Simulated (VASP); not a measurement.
Method: AM05 GGA, VASP's PBE PAW potentials (set 64) (plane waves; VASP 6.6.1). For the first row: Numerical set-up: 520 eV cut-off, 12×12×12 Γ-centred mesh, first-order Methfessel-Paxton smearing of 0.10 eV, potentials Zn Au.

```
system            energy (eV/atom)
----------------  ----------------
AuZn (CsCl type)           -2.7109
Zn (hcp)                   -1.3818
Au (fcc)                   -3.5963
```

The references are the elements' solids at the same level; no temperature or zero-point terms are added.  Spin-orbit coupling is left out; its effect on gold largely cancels between the compound and the element.

Task: What is the formation energy per atom of AuZn?

Result: The references average (1×(-1.3818) + 1×(-3.5963))/2 = -2.4890 eV, so the formation energy is -2.7109 − (-2.4890) = -0.222 eV/atom. Measured: -0.235 eV/atom (as given by Niraj K. Nepal et al., Physical Review B (2020), arXiv:2007.11150).
